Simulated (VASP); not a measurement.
## YbS: electronic free energy of the static lattice less the lowest against volume, fitted and tested on a withheld row

The database entry behind the starting cell differs from later determinations by our own check (about 0.3 % short), so it need not match the best structure at ambient conditions.

System: YbS, 1 Yb and 1 S in the cell, space group Fm-3m. From the study “YbS: structure and properties in VASP”.

Method: PBEsol, DFT+U (Yb f 6 eV), zero-moment start; plane waves and PAW (Yb, S) (VASP 6.6.1). Settings shared by all rows: PAW datasets (Yb, S), PAW release PBE 64, 7×7×7 k-mesh, ENCUT 450 eV, ISMEAR 0, SIGMA 0.05 eV. At PBEsol + U the magnetic starts gave no state below the non-magnetic one; other levels were not tested for magnetism. Spin-orbit coupling is left out, and with elements this heavy it would split and shift bands near the edges, and it can change the kind of a small gap. No search among competing phases was made, and a listed structure need not be the one stable at ambient conditions. All values are for a static lattice at zero temperature.

Each row is one run; the cell is scaled evenly and the fractional positions agree within 0.0002.

The table, with one value held back:

```csv
volume (Å³/atom),electronic free energy of the static lattice less the lowest (meV/atom)
20.271,17.01
20.702,7.47
21.133,1.95
21.564,0.00
21.996,?
22.427,5.90
22.858,13.04
```

Q: Choose a law, fit it, and give the withheld electronic free energy of the static lattice less the lowest (volume = 21.996 Å³/atom).

**Law.** Energy against volume follows the Birch–Murnaghan form, which is a polynomial in the Eulerian strain: third order, a cubic in t = (V/21.564)^(−2/3) − 1. In symbols, E = c0 + c1 t + c2 t² + c3 t³, with electronic free energy of the static lattice less the lowest in meV/atom.

**Fit.** Least squares on 6 rows gives c0 = 0.030643, c1 = 14.3541, c2 = 9297.41 and c3 = -1180.71.

```csv
volume (Å³/atom),t,computed,fit,computed − fit
20.271,0.042084,17.01,17.013,-0.003
20.702,0.02757,7.47,7.469,0.001
21.133,0.013551,1.95,1.929,0.021
21.564,0,0.00,0.031,-0.031
22.427,-0.025821,5.90,5.879,0.021
22.858,-0.038106,13.04,13.049,-0.009
```

The slope vanishes at t = -7.72e-4, so the minimum lies at V = 21.564 × (1 + t)^(−3/2) = 21.59 Å³/atom. There B = V d²E/dV² = (4/9)(1 + t)² (d²E/dt²) / V = 61.3 GPa.

**Prediction.** At volume = 21.996 Å³/atom, t = -0.013137, so the law predicts 1.449 meV/atom. The computed value is 1.47 meV/atom, 0.021 above the prediction. The row lies between fitted rows, so this is an interpolation. The miss is about equal to the rms residual of the fit, 0.018.

Wall times in the study that this comes from, which may hold more runs than are used here (VASP, SCF, PBEsol+U, spin-polarised, YbS, 2 atoms, k-mesh 7×7×7, cutoff 450 eV): 7 runs, 24 to 44 s each, on 4 MPI ranks of Intel Xeon Platinum 8488C (Sapphire Rapids), shared host.

[Lines on the potential files, build, host, timing and source positions are cut from VASP's logs without a mark.]

[Logs are printed without paths, hosts, clocks, repeated set-up lines and the standing remarks that a program may print on its own settings, such as how far it seeks lower states.]

[Hosts, paths, dates, database ids (printed as entryN), source tags and the programs' standing remarks are cut or masked in the printed files.]

[A measured line is paired with the nearest computed mode of its activity, which favours agreement.]

[In band tables of VASP the shares of atoms and orbitals are scaled to a sum of 1 inside the atoms' spheres.]
